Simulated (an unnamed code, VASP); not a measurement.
# ZrF4: VASP beside the unnamed code, part 2 of 2

One calculation is typed for both programs; each brings its own data sets and cutoff. How far apart do they land?  The structure shown is the end of the VASP relaxation below.

VASP 6.6.1 and the unnamed code.

So far: Starting point; VASP: relaxation, PBEsol.

### Step 3. The unnamed code: single point, PBEsol

Level of this step: the unnamed code beside VASP: Kohn-Sham DFT, plane waves, PBEsol (unnamed code).

The unnamed code runs on its default PAW (the set named soft_2) files.

The same cell, functional, mesh and smearing now go to the unnamed code, which takes its cutoff from its data sets.

File input.yaml:

```yaml
crystal:
  lattice:
    - [4.231018, 0.0, 0.0]
    - [0.0, 4.231018, 0.0]
    - [0.0, 0.0, 38.4770189]
  atoms:
    - { symbol: F, position: [0.0, 0.0, 0.80423242] }
    - { symbol: F, position: [0.0, 0.5, 0.75452502] }
    - { symbol: F, position: [0.5, 0.0, 0.75452502] }
    - { symbol: F, position: [0.0, 0.0, 0.70480257] }
    - { symbol: F, position: [0.0, 0.0, 0.29519743] }
    - { symbol: F, position: [0.0, 0.5, 0.24547498] }
    - { symbol: F, position: [0.5, 0.0, 0.24547498] }
    - { symbol: F, position: [0.0, 0.0, 0.19576758] }
    - { symbol: Zr, position: [0.0, 0.0, 0.75450975] }
    - { symbol: Zr, position: [0.0, 0.0, 0.24549025] }
hamiltonian:
  xc: pbesol
  pseudopotentials: { kind: paw }
kpoints:
  mp_grid: { grid: [6, 6, 1] }
scf:
  occupations: { method: gaussian, width: 0.05 }
  n_extra_bands: 6
efield:
  axis: 3
  dipole_correction: true
  ramp_width: 0.04
output:
  forces: true
  eigenvalues: true
```

On the command line:

```
$ dft run input.yaml --threads 4 --pin off --max-ram 9216MiB --backend cpu --events-out ev --progress --plain --runs-dir out
```

Numbers of over 12 decimals in the logs are rounded to 6 here.

The program printed:

```text
scf.n_extra_bands = 6 over 40 filled bands (N_el = 80.0): the run solves 46 bands
Engine: dft, aarch64-unknown-linux-gnu
Pseudopotentials: kind: paw
Pseudopotential: F, paw, valence charge 7, recommended cutoff 420 eV (normal), F.paw
Pseudopotential: Zr, paw, valence charge 12, recommended cutoff 420 eV (normal), Zr.paw
Functional definition: PBEsol
  exchange = pbesol_x
  correlation = pbesol_c
Crystal: 10 atoms, lattice volume = 688.797 Å³
Basis set: ecut = 420 eV, 13269 PW (Γ), exchange–correlation on 60×60×540 points (8 copies of the dense FFT grid, shifted against one another)
Bands: 46, of which v1, the nominal top of the filled ones, is band 40 counted from 1 (39 counted from 0)
Symmetry: 8 space group operations
k-points: 10 of 36
Non-local potential: F, projectors of the file, l = 0: 2, l = 1: 2, l = 2: 1
Non-local potential: Zr, projectors of the file, l = 0: 3, l = 1: 2, l = 2: 2, l = 3: 2
PAW form: soft (Blöchl's): semilocal exchange-correlation on the pseudo side does not see the compensation charge
PAW frozen core: F, regenerated for the run's functional, and the local potential with it (the file was generated under x = pbe(κ = 0.804, μ = 0.219515), c = pbe(β = 0.066725))
PAW frozen core: Zr, regenerated for the run's functional, and the local potential with it (the file was generated under x = pbe(κ = 0.804, μ = 0.219515), c = pbe(β = 0.066725))
PAW one-centre angular grid: F, 110 points (default); XC on 64 Gauss nodes
PAW one-centre angular grid: Zr, 590 points (default); XC on 64 Gauss nodes
Initial density: superposition of atomic densities (neutral atoms: chi_scale 0, normalization atom), corrected by the library's trained network
Initial wavefunctions: pseudopotential atomic-orbital guess
Functional: x = pbesol(κ = 0.804, μ = 0.123457), c = pbesol(β = 0.046)
SCF iter   1: F=—  HF=-14674.161408 eV  |F-HF|=—  |Δ(HF+E_count)|=         —  Δρ=6.65e-3  dr2=1.97e-1  ethr=1.77e-3  p=0.000 e·Å  D=1.01e-13 V/Å  ΔV_dip=-0.00 eV  dr2_dipole=2.14e-11  V_vac-E_F(+/−)=7.76/7.76 eV  ⟨swp⟩=6.1  Hψ=1814  notcnv=0
efield: sawtooth ramp at fractional position 0.4800 (placed from the atoms, in the widest stretch of the axis that holds none; the zero of the levels goes with the place), width 0.0400; the density the first Hamiltonian is built on has a dipole p = 0.000 e·Å; the dipole correction subtracts the counter field D = 1.01e-13 V/Å, which shifts the + side's vacuum level by -0.00 eV against the − side's; the planar-averaged density in the ramp window peaks in size at 1.4e-5 e/Å³
preconditioner: auto → Resta (q_TF=auto, 1.906 Å⁻¹)  ε∞=1.8  [insulator: Δε(μ)=4.489 eV  Ē_g=12.422 eV  σ=0.050 eV  W_gap=1.00  n_scr=82 (ndim 8)  ℏωp=11.3 eV  f_vac=0.757  D(μ)=0.00/eV (n_scr^D=0)  ε∞_Penn≈1.8  vacuum switching on, ρ_ref=1.1e-2 e/Å³]
SCF iter   2: F=—  HF=-14674.121618 eV  |F-HF|=—  |Δ(HF+E_count)|=   3.98e-2  Δρ=2.99e-3  dr2=4.79e-2  ethr=2.46e-4  p=0.000 e·Å  D=6.42e-6 V/Å  ΔV_dip=-0.00 eV  dr2_dipole=5.98e-11  V_vac-E_F(+/−)=7.97/7.97 eV  ⟨swp⟩=2.3  Hψ=898  notcnv=0  defer=20
SCF iter   3: F=—  HF=-14674.109938 eV  |F-HF|=—  |Δ(HF+E_count)|=   1.17e-2  Δρ=7.38e-4  dr2=2.82e-3  ethr=5.98e-5  p=0.000 e·Å  D=4.93e-6 V/Å  ΔV_dip=-0.00 eV  dr2_dipole=4.59e-11  V_vac-E_F(+/−)=8.01/8.01 eV  ⟨swp⟩=2.0  Hψ=748  notcnv=0  defer=20
SCF iter   4: F=—  HF=-14674.110113 eV  |F-HF|=—  |Δ(HF+E_count)|=   1.75e-4  Δρ=4.19e-4  dr2=8.54e-4  ethr=3.53e-6  p=-0.000 e·Å  D=-7.38e-7 V/Å  ΔV_dip=0.00 eV  dr2_dipole=5.08e-11  V_vac-E_F(+/−)=8.11/8.11 eV  ⟨swp⟩=2.0  Hψ=810  notcnv=0  defer=20
SCF iter   5: F=—  HF=-14674.110046 eV  |F-HF|=—  |Δ(HF+E_count)|=   6.68e-5  Δρ=8.44e-5  dr2=2.90e-5  ethr=1.07e-6  p=-0.000 e·Å  D=-4.31e-8 V/Å  ΔV_dip=0.00 eV  dr2_dipole=4.18e-12  V_vac-E_F(+/−)=8.13/8.13 eV  ⟨swp⟩=2.0  Hψ=680  notcnv=0  defer=20
SCF iter   6: F=—  HF=-14674.109426 eV  |F-HF|=—  |Δ(HF+E_count)|=   6.21e-4  Δρ=1.35e-5  dr2=6.36e-7  ethr=3.63e-8  p=-0.000 e·Å  D=-5.20e-7 V/Å  ΔV_dip=0.00 eV  dr2_dipole=2.13e-11  V_vac-E_F(+/−)=8.14/8.14 eV  ⟨swp⟩=2.0  Hψ=840  notcnv=0  defer=20
SCF iter   7: F=-14674.109427 eV  HF=-14674.109426 eV  |F-HF|=3.14e-7  |Δ(HF+E_count)|=   5.58e-7  Δρ=3.80e-6  dr2=6.02e-8  ethr=1.25e-10  p=0.000 e·Å  D=1.12e-6 V/Å  ΔV_dip=-0.00 eV  dr2_dipole=7.55e-11  V_vac-E_F(+/−)=8.14/8.14 eV  ⟨swp⟩=9.4  Hψ=2141  notcnv=0
SCF 1 converged in 7 iterations: F = -14674.109427 eV  dr2 = 6.02e-8
  greatest PAW one-centre occupation: 0.996 electrons in one spin orbital (limit 2), on the Zr atom at site 8 (counted from 0), in its partial waves of l = 0
SCF converged after 7 iterations
Free energy (F): -14674.109427 eV
Harris-Foulkes:  -14674.109426 eV  (|F-HF|=3.14e-7)
Internal energy: -14674.109427 eV  (E = F + TS)
E sigma→0 (E₀):  -14674.109427 eV
Fermi energy:    -5.460254 eV
Dipole field:    D = -0.000005 V/Å  (p = -0.000020 e·Å, saw-weighted, corrected)
Work function:   Φ+ = 8.1384 eV   Φ− = 8.1382 eV
Levels:          The Fermi level and band energies are counted from a zero that moves with the ramp; work functions are not
--- Per-component energies (eV) ---
  E_band       = -1513.573291
  E_kinetic    = 2307.387125
  E_local      = -40227.215425  (includes V_loc(G=0)·N_el)
  E_nonlocal   = 742.137432
  E_hartree    = 18767.364848
  E_xc         = -946.639452
  E_vxc        = -1186.946875  (∫ρ·V_xc dr)
  E_paw        = -7345.017889  (= ΣΔE_a)
  E_vpaw       = -683.667992  (= ΣTr[D̂ρ^β])
  E_aug_tail   = 0.016300  (compensation charges beyond the density's cutoff)
  E_efield     = 0.000000  (sawtooth field / dipole correction)
  E_vefield    = 0.000000  (∫n·V_field dr)
  E_ewald      = 12027.186653
  E_core_change = 0.670982  (= ΣΔE_core)
  E_smearing   = -0.000000  (= −TS)
  E_closure    = 0.000000  (closes the sum)
  Σ components = -14674.109427   (vs F -14674.109427, Δ=0.00e0)
--- Forces (eV/Å), atoms counted from 1 ---
  atom   1  F     -0.00000000     0.00000000    -0.13996140
  atom   2  F      0.00000000     0.00000000    -0.00235368
  atom   3  F     -0.00000000     0.00000000    -0.00235368
  atom   4  F     -0.00000000     0.00000000     0.12435799
  atom   5  F      0.00000000     0.00000000    -0.12428664
  atom   6  F      0.00000000     0.00000000     0.00236329
  atom   7  F      0.00000000     0.00000000     0.00236329
  atom   8  F      0.00000000     0.00000000     0.13997893
  atom   9  Zr     0.00000000     0.00000000     0.02026875
  atom  10  Zr     0.00000000     0.00000000    -0.02035954
  max |Σ_I F_I| component: 1.73e-5 eV/Å
--- Band table (eV; the first three rows and the last of 10) ---
  k-point 0: bands = [... 36 lower, -8.0906, -8.0906, -7.7690, -7.7688, -3.1603, -3.1603, -1.5244, -1.5244, ... 2 higher]
  k-point 1: bands = [... 36 lower, -8.0906, -8.0906, -7.7671, -7.7671, -2.9069, -2.9069, -1.5152, -1.5152, ... 2 higher]
  k-point 2: bands = [... 36 lower, -8.0893, -8.0892, -7.7646, -7.7645, -2.3972, -2.3972, -1.4965, -1.4964, ... 2 higher]
  k-point 9: bands = [... 36 lower, -8.1774, -8.1774, -7.7623, -7.7622, -1.3164, -1.3164, -0.7393, -0.7393, ... 2 higher]
```

The job ended after 8.2 s (4 threads of Arm Neoverse V1, shared host; peak memory 1.1 GiB).

### Step 4. Side by side

Known differences besides the PAW data sets themselves: the cutoff is 420 eV in the unnamed code and 400 eV in VASP (PREC = Normal); the unnamed code makes its cores anew for this functional, VASP keeps those of its PBE data sets; VASP leaves aspherical gradient terms in its spheres out (LASPH is not set), the unnamed code keeps them. Total energies have different zeros and are not compared.

The two programs side by side:

```
              quantity  unnamed  VASP  difference
gap on the k mesh (eV)   4.601  4.576      +0.025
```

At this near-relaxed geometry the largest component of a force difference is 152 meV/Å.

### Step 5. Looking for the cause

The difference is large enough to ask for its cause, so further runs change the set-up of one program at a time, as the table lists.

```
                                                           run  r.m.s. force difference (meV/Å)
                                                      as above                               54
cores kept as stored, as VASP does, whose cores stay as stored                               52
                   norm-conserving potentials (cutoff 1143 eV)                               59
```

Wall times of the further runs, in the table's order: the unnamed code 7.8 s and the unnamed code 49 s, on 4 threads of Arm Neoverse V1, shared host.

### Step 6. VASP: band structure, PBEsol

The same path points are solved in both programs, so levels can be compared one by one.

File INCAR:

```
SYSTEM = ZrF4
PREC = Normal
ENCUT = 400
EDIFF = 1E-06
NELM = 120
ISMEAR = 0
SIGMA = 0.05
LREAL = .FALSE.
ALGO = Fast
GGA = PS
NBANDS = 64
LORBIT = 11
LWAVE = .FALSE.
LCHARG = .TRUE.
IDIPOL = 3
LDIPOL = .TRUE.
DIPOL = 0.5 0.5 0.5
LVHAR = .TRUE.
LVACPOTAV = .TRUE.
LELF = .TRUE.
NEDOS = 1500
```

File POSCAR:

```
ZrF4
1.0
    4.2310180000      0.0000000000      0.0000000000
    0.0000000000      4.2310180000      0.0000000000
    0.0000000000      0.0000000000     38.4770188980
F Zr
8 2
Direct
    0.0000000000      0.0000000000      0.8042324204
    0.0000000000      0.5000000000      0.7545250209
    0.5000000000      0.0000000000      0.7545250209
    0.0000000000      0.0000000000      0.7048025733
    0.0000000000      0.0000000000      0.2951974267
    0.0000000000      0.5000000000      0.2454749791
    0.5000000000      0.0000000000      0.2454749791
    0.0000000000      0.0000000000      0.1957675796
    0.0000000000      0.0000000000      0.7545097497
    0.0000000000      0.0000000000      0.2454902503
```

File KPOINTS:

```
Automatic mesh
0
Gamma
6 6 1
0 0 0
```

File KPOINTS_OPT:

```
Line mode
14
Line-mode
Reciprocal
  0.50000000   0.50000000   0.00000000 M
  0.00000000   0.00000000   0.00000000 GAMMA

  0.00000000   0.00000000   0.00000000 GAMMA
  0.00000000   0.50000000   0.00000000 X

  0.00000000   0.50000000   0.00000000 X
  0.50000000   0.50000000   0.00000000 M
```

Potentials, in the order of the species: F and Zr_sv (PBE family, release 64).

On the command line:

```
$ mpirun -np 4 vasp_std
```

The program printed:

```text
[banner, memory and clock lines left out]
running    4 mpi-ranks, on    1 nodes
[...]
[... a notice as in an earlier step ...]

 LDA part: xc-table for (Slater+PW92), standard interpolation
 POSCAR, INCAR and KPOINTS ok, starting setup
[...]
entering main loop
       N       E                     dE             d eps       ncg     rms          rms(c)
DAV:   1     0.700954273466E+03    0.70095E+03   -0.31784E+04  1616   0.805E+02
DAV:   2     0.133945013496E+02   -0.68756E+03   -0.65671E+03  1720   0.254E+02
DAV:   3    -0.760530086503E+02   -0.89448E+02   -0.88847E+02  1776   0.945E+01
DAV:   4    -0.792871683516E+02   -0.32342E+01   -0.32201E+01  1936   0.158E+01
[...]
RMM:  14    -0.695301491946E+02   -0.97432E-03   -0.16339E-03  1943   0.118E-01    0.444E-02
RMM:  15    -0.695307230335E+02   -0.57384E-03   -0.87854E-04  2010   0.736E-02    0.239E-02
RMM:  16    -0.695308638901E+02   -0.14086E-03   -0.37460E-04  2113   0.422E-02    0.233E-02
WARNING in EDDRMM: call to ZHEGV failed, returncode =   6  3      8
[...]
1 F= -.69531042E+02 E0= -.69531042E+02  d E =-.109882E-12
 Start KPOINTS_OPT (optional k-point list driver)
k-point batch [1-10\42]
       N       E                     dE             ncg
DAV:   1    -0.808547256138E+04   -0.23974E+05     1568
DAV:   2    -0.148094451366E+05   -0.67240E+04     1856
DAV:   3    -0.156682788453E+05   -0.85883E+03     1792
DAV:   4    -0.157040802611E+05   -0.35801E+02     1992
DAV:   5    -0.157054403243E+05   -0.13601E+01     1744
DAV:   6    -0.157054636637E+05   -0.23339E-01     1816
DAV:   7    -0.157054644413E+05   -0.77755E-03     1760
DAV:   8    -0.157054644529E+05   -0.11598E-04     1608
DAV:   9    -0.157054644532E+05   -0.38869E-06     1280
[...]
k-point batch [41-42\42]
       N       E                     dE             ncg
DAV:   1     0.143356066502E+05   -0.64020E+04      336
DAV:   2     0.131722839522E+05   -0.11633E+04      336
DAV:   3     0.130328031970E+05   -0.13948E+03      368
DAV:   4     0.130253349584E+05   -0.74682E+01      424
DAV:   5     0.130249929144E+05   -0.34204E+00      376
DAV:   6     0.130249894425E+05   -0.34719E-02      352
DAV:   7     0.130249893441E+05   -0.98435E-04      384
DAV:   8     0.130249893420E+05   -0.20384E-05      320
DAV:   9     0.130249893419E+05   -0.10906E-06      288
```

Hardware: 4 MPI ranks of AMD EPYC 7R43 (Zen 3), shared host.

Parts of OUTCAR (step 6):

```text
  Total      -13.0001472    -13.0001472     -9.2098400      0.0000000      0.0000000     -0.0000000
  in kB      -30.2390184    -30.2390184    -21.4225667      0.0000000      0.0000000     -0.0000000
  external PRESSURE =     -27.3002011 kB  Pullay stress =       0.0000000 kB

 POSITION                                       TOTAL-FORCE (eV/Angst)
 -----------------------------------------------------------------------------------
      0.00000      0.00000     30.94447         0.000000     -0.000000      0.009476
      0.00000      2.11551     29.03187        -0.000000     -0.000000      0.012000
      2.11551      0.00000     29.03187         0.000000     -0.000000      0.012000
      0.00000      0.00000     27.11870         0.000000     -0.000000     -0.015117
      0.00000      0.00000     11.35832        -0.000000      0.000000      0.015117
      0.00000      2.11551      9.44515        -0.000000      0.000000     -0.012000
      2.11551      0.00000      9.44515        -0.000000     -0.000000     -0.012000
      0.00000      0.00000      7.53255         0.000000     -0.000000     -0.009476
      0.00000      0.00000     29.03129         0.000000      0.000000      0.020675
      0.00000      0.00000      9.44573        -0.000000      0.000000     -0.020675
 -----------------------------------------------------------------------------------
    total drift:                                0.000000      0.000000      0.000000

  FREE ENERGIE OF THE ION-ELECTRON SYSTEM (eV)
  ---------------------------------------------------
  free  energy   TOTEN  =       -69.5310418347 eV

  energy  without entropy=      -69.5310418347  energy(sigma->0) =      -69.53104183

[... 1 part as in an earlier step ...]

[... 2 further parts left out ...]
[key lines of the parts left out:]
E-fermi :  -8.1618
```

### Step 7. The unnamed code: band structure, PBEsol

The same cell, functional, mesh and smearing now go to the unnamed code, which takes its cutoff from its data sets.

File input.yaml:

```yaml
crystal:
  lattice:
    - [4.231018, 0.0, 0.0]
    - [0.0, 4.231018, 0.0]
    - [0.0, 0.0, 38.477018898]
  atoms:
    - { symbol: F, position: [0.0, 0.0, 0.8042324204] }
    - { symbol: F, position: [0.0, 0.5, 0.7545250209] }
    - { symbol: F, position: [0.5, 0.0, 0.7545250209] }
    - { symbol: F, position: [0.0, 0.0, 0.7048025733] }
    - { symbol: F, position: [0.0, 0.0, 0.2951974267] }
    - { symbol: F, position: [0.0, 0.5, 0.2454749791] }
    - { symbol: F, position: [0.5, 0.0, 0.2454749791] }
    - { symbol: F, position: [0.0, 0.0, 0.1957675796] }
    - { symbol: Zr, position: [0.0, 0.0, 0.7545097497] }
    - { symbol: Zr, position: [0.0, 0.0, 0.2454902503] }
hamiltonian:
  xc: pbesol
  pseudopotentials: { kind: paw }
kpoints:
  mp_grid: { grid: [6, 6, 1] }
  band_path:
    path:
      - [0.5, 0.5, 0.0]
      - [0.46154, 0.46154, 0.0]
      - [0.42308, 0.42308, 0.0]
      - [0.34615, 0.34615, 0.0]
      - [0.30769, 0.30769, 0.0]
      - [0.23077, 0.23077, 0.0]
      - [0.19231, 0.19231, 0.0]
      - [0.15385, 0.15385, 0.0]
      - [0.07692, 0.07692, 0.0]
      - [0.03846, 0.03846, 0.0]
      - [0.0, 0.0, 0.0]
      - [0.0, 0.03846, 0.0]
      - [0.0, 0.07692, 0.0]
      - [0.0, 0.15385, 0.0]
      - [0.0, 0.19231, 0.0]
      - [0.0, 0.26923, 0.0]
      - [0.0, 0.30769, 0.0]
      - [0.0, 0.38462, 0.0]
      - [0.0, 0.42308, 0.0]
      - [0.0, 0.46154, 0.0]
      - [0.0, 0.5, 0.0]
      - [0.03846, 0.5, 0.0]
      - [0.11538, 0.5, 0.0]
      - [0.15385, 0.5, 0.0]
      - [0.19231, 0.5, 0.0]
      - [0.26923, 0.5, 0.0]
      - [0.30769, 0.5, 0.0]
      - [0.38462, 0.5, 0.0]
      - [0.42308, 0.5, 0.0]
      - [0.5, 0.5, 0.0]
    npoints: 1
scf:
  occupations: { method: gaussian, width: 0.05 }
  n_extra_bands: 11
efield:
  axis: 3
  dipole_correction: true
  ramp_width: 0.04
output:
  forces: true
  eigenvalues: true
  write_density: true
  write_potential: true
  elf: true
  volumetric_format: npy
```

On the command line:

```
$ dft run input.yaml --threads 4 --pin off --max-ram 9216MiB --backend cpu --events-out ev --progress --plain --runs-dir out
```

The program printed:

```text
[...]
Crystal: 10 atoms, lattice volume = 688.797 Å³
Basis set: ecut = 420 eV, 13269 PW (Γ), exchange–correlation on 60×60×540 points (8 copies of the dense FFT grid, shifted against one another)
Bands: 51, of which v1, the nominal top of the filled ones, is band 40 counted from 1 (39 counted from 0)
Symmetry: 8 space group operations
k-points: 10 of 36
[...]
k-point 1: bands = [... 36 lower, -8.0906, -8.0906, -7.7671, -7.7671, -2.9069, -2.9069, -1.5152, -1.5151, ... 7 higher]
  k-point 2: bands = [... 36 lower, -8.0893, -8.0892, -7.7646, -7.7645, -2.3972, -2.3972, -1.4965, -1.4964, ... 7 higher]
  k-point 9: bands = [... 36 lower, -8.1774, -8.1774, -7.7623, -7.7622, -1.3165, -1.3164, -0.7393, -0.7393, ... 7 higher]
[key lines of the parts left out:]
SCF converged after 7 iterations
Free energy (F): -14674.109427 eV
Fermi energy:    -5.460251 eV
Dipole field:    D = -0.000004 V/Å  (p = -0.000016 e·Å, saw-weighted, corrected)
Work function:   Φ+ = 8.1383 eV   Φ− = 8.1381 eV
```

It took 24 s on 4 threads; peak memory 1.6 GiB.

### Step 8. Comparison

Compared:

```
                     quantity  unnamed  VASP  difference
gap over the path points (eV)   4.601  4.575      +0.025
```

Levels at points of the path, from each program's valence-band top (eV; 4 filled, then empty):

```
k (reciprocal lattice)                                 unnamed                                    VASP
     0.500 0.500 0.000    -0.42 -0.42 0.00 0.00 6.45 6.45 7.02    -0.43 -0.43 0.00 0.00 6.43 6.43 7.01
     0.462 0.462 0.000    -0.42 -0.42 0.00 0.00 6.42 6.42 7.01    -0.44 -0.44 0.00 0.00 6.40 6.40 7.00
     0.423 0.423 0.000    -0.44 -0.44 0.00 0.00 6.35 6.35 6.97    -0.45 -0.45 0.00 0.00 6.33 6.33 6.96
     0.346 0.346 0.000    -0.43 -0.43 0.00 0.00 6.07 6.07 6.83    -0.45 -0.45 0.00 0.00 6.05 6.05 6.82
     0.308 0.308 0.000    -0.42 -0.42 0.00 0.00 5.88 5.88 6.74    -0.43 -0.43 0.00 0.00 5.86 5.86 6.73
     0.231 0.231 0.000    -0.39 -0.39 0.00 0.00 5.45 5.45 6.55    -0.40 -0.40 0.00 0.00 5.42 5.42 6.54
     0.192 0.192 0.000    -0.38 -0.38 0.00 0.00 5.23 5.23 6.46   -0.39 -0.39 -0.01 0.00 5.20 5.20 6.45
     0.154 0.154 0.000   -0.36 -0.36 -0.01 0.00 5.03 5.03 6.39  -0.37 -0.37 -0.01 -0.01 5.00 5.00 6.38
     0.077 0.077 0.000  -0.34 -0.34 -0.01 -0.01 4.72 4.72 6.28  -0.35 -0.35 -0.01 -0.01 4.69 4.69 6.26
     0.038 0.038 0.000  -0.33 -0.33 -0.01 -0.01 4.63 4.63 6.25  -0.34 -0.34 -0.01 -0.01 4.61 4.61 6.23
```

At this near-relaxed geometry the largest component of a force difference is 149 meV/Å. Among the levels compared (up to four filled and three empty ones at each point), filled levels agree within 17 meV and empty ones within 26 meV.

### Step 9. What moves the difference

The difference is large enough to ask for its cause, so further runs change the set-up of one program at a time, as the table lists.

```
                                                           run  r.m.s. force difference (meV/Å)
                                                      as above                               53
cores kept as stored, as VASP does, whose cores stay as stored                               51
                   norm-conserving potentials (cutoff 1143 eV)                               58
```

Wall times of the further runs, in the table's order: the unnamed code 23 s and the unnamed code 1.9 min, on 4 threads of Arm Neoverse V1, shared host.

### Step 10. Results

```
r.m.s. force difference (single point, PBEsol)   : 54 meV/Å
r.m.s. force difference (band structure, PBEsol) : 53 meV/Å
```

What this shows: The r.m.s. force difference is 54 meV/Å (single point, PBEsol), beyond the 12 meV/Å picked in this series as the mark of a large difference. For single point, PBEsol: no further run halves the r.m.s. force difference; only the unnamed code's side was varied. For band structure, PBEsol: no further run halves the r.m.s. force difference; only the unnamed code's side was varied. 2 further runs on this material are not shown. How closely two codes agree says nothing of how well the functional describes the real material.

[Lines on the potential files, build, host, timing and source positions are cut from VASP's logs without a mark.]

[Logs are printed without paths, hosts, clocks, repeated set-up lines and the standing remarks that a program may print on its own settings, such as how far it seeks lower states.]

[Hosts, paths, dates, database ids (printed as entryN), source tags and the programs' standing remarks are cut or masked in the printed files.]
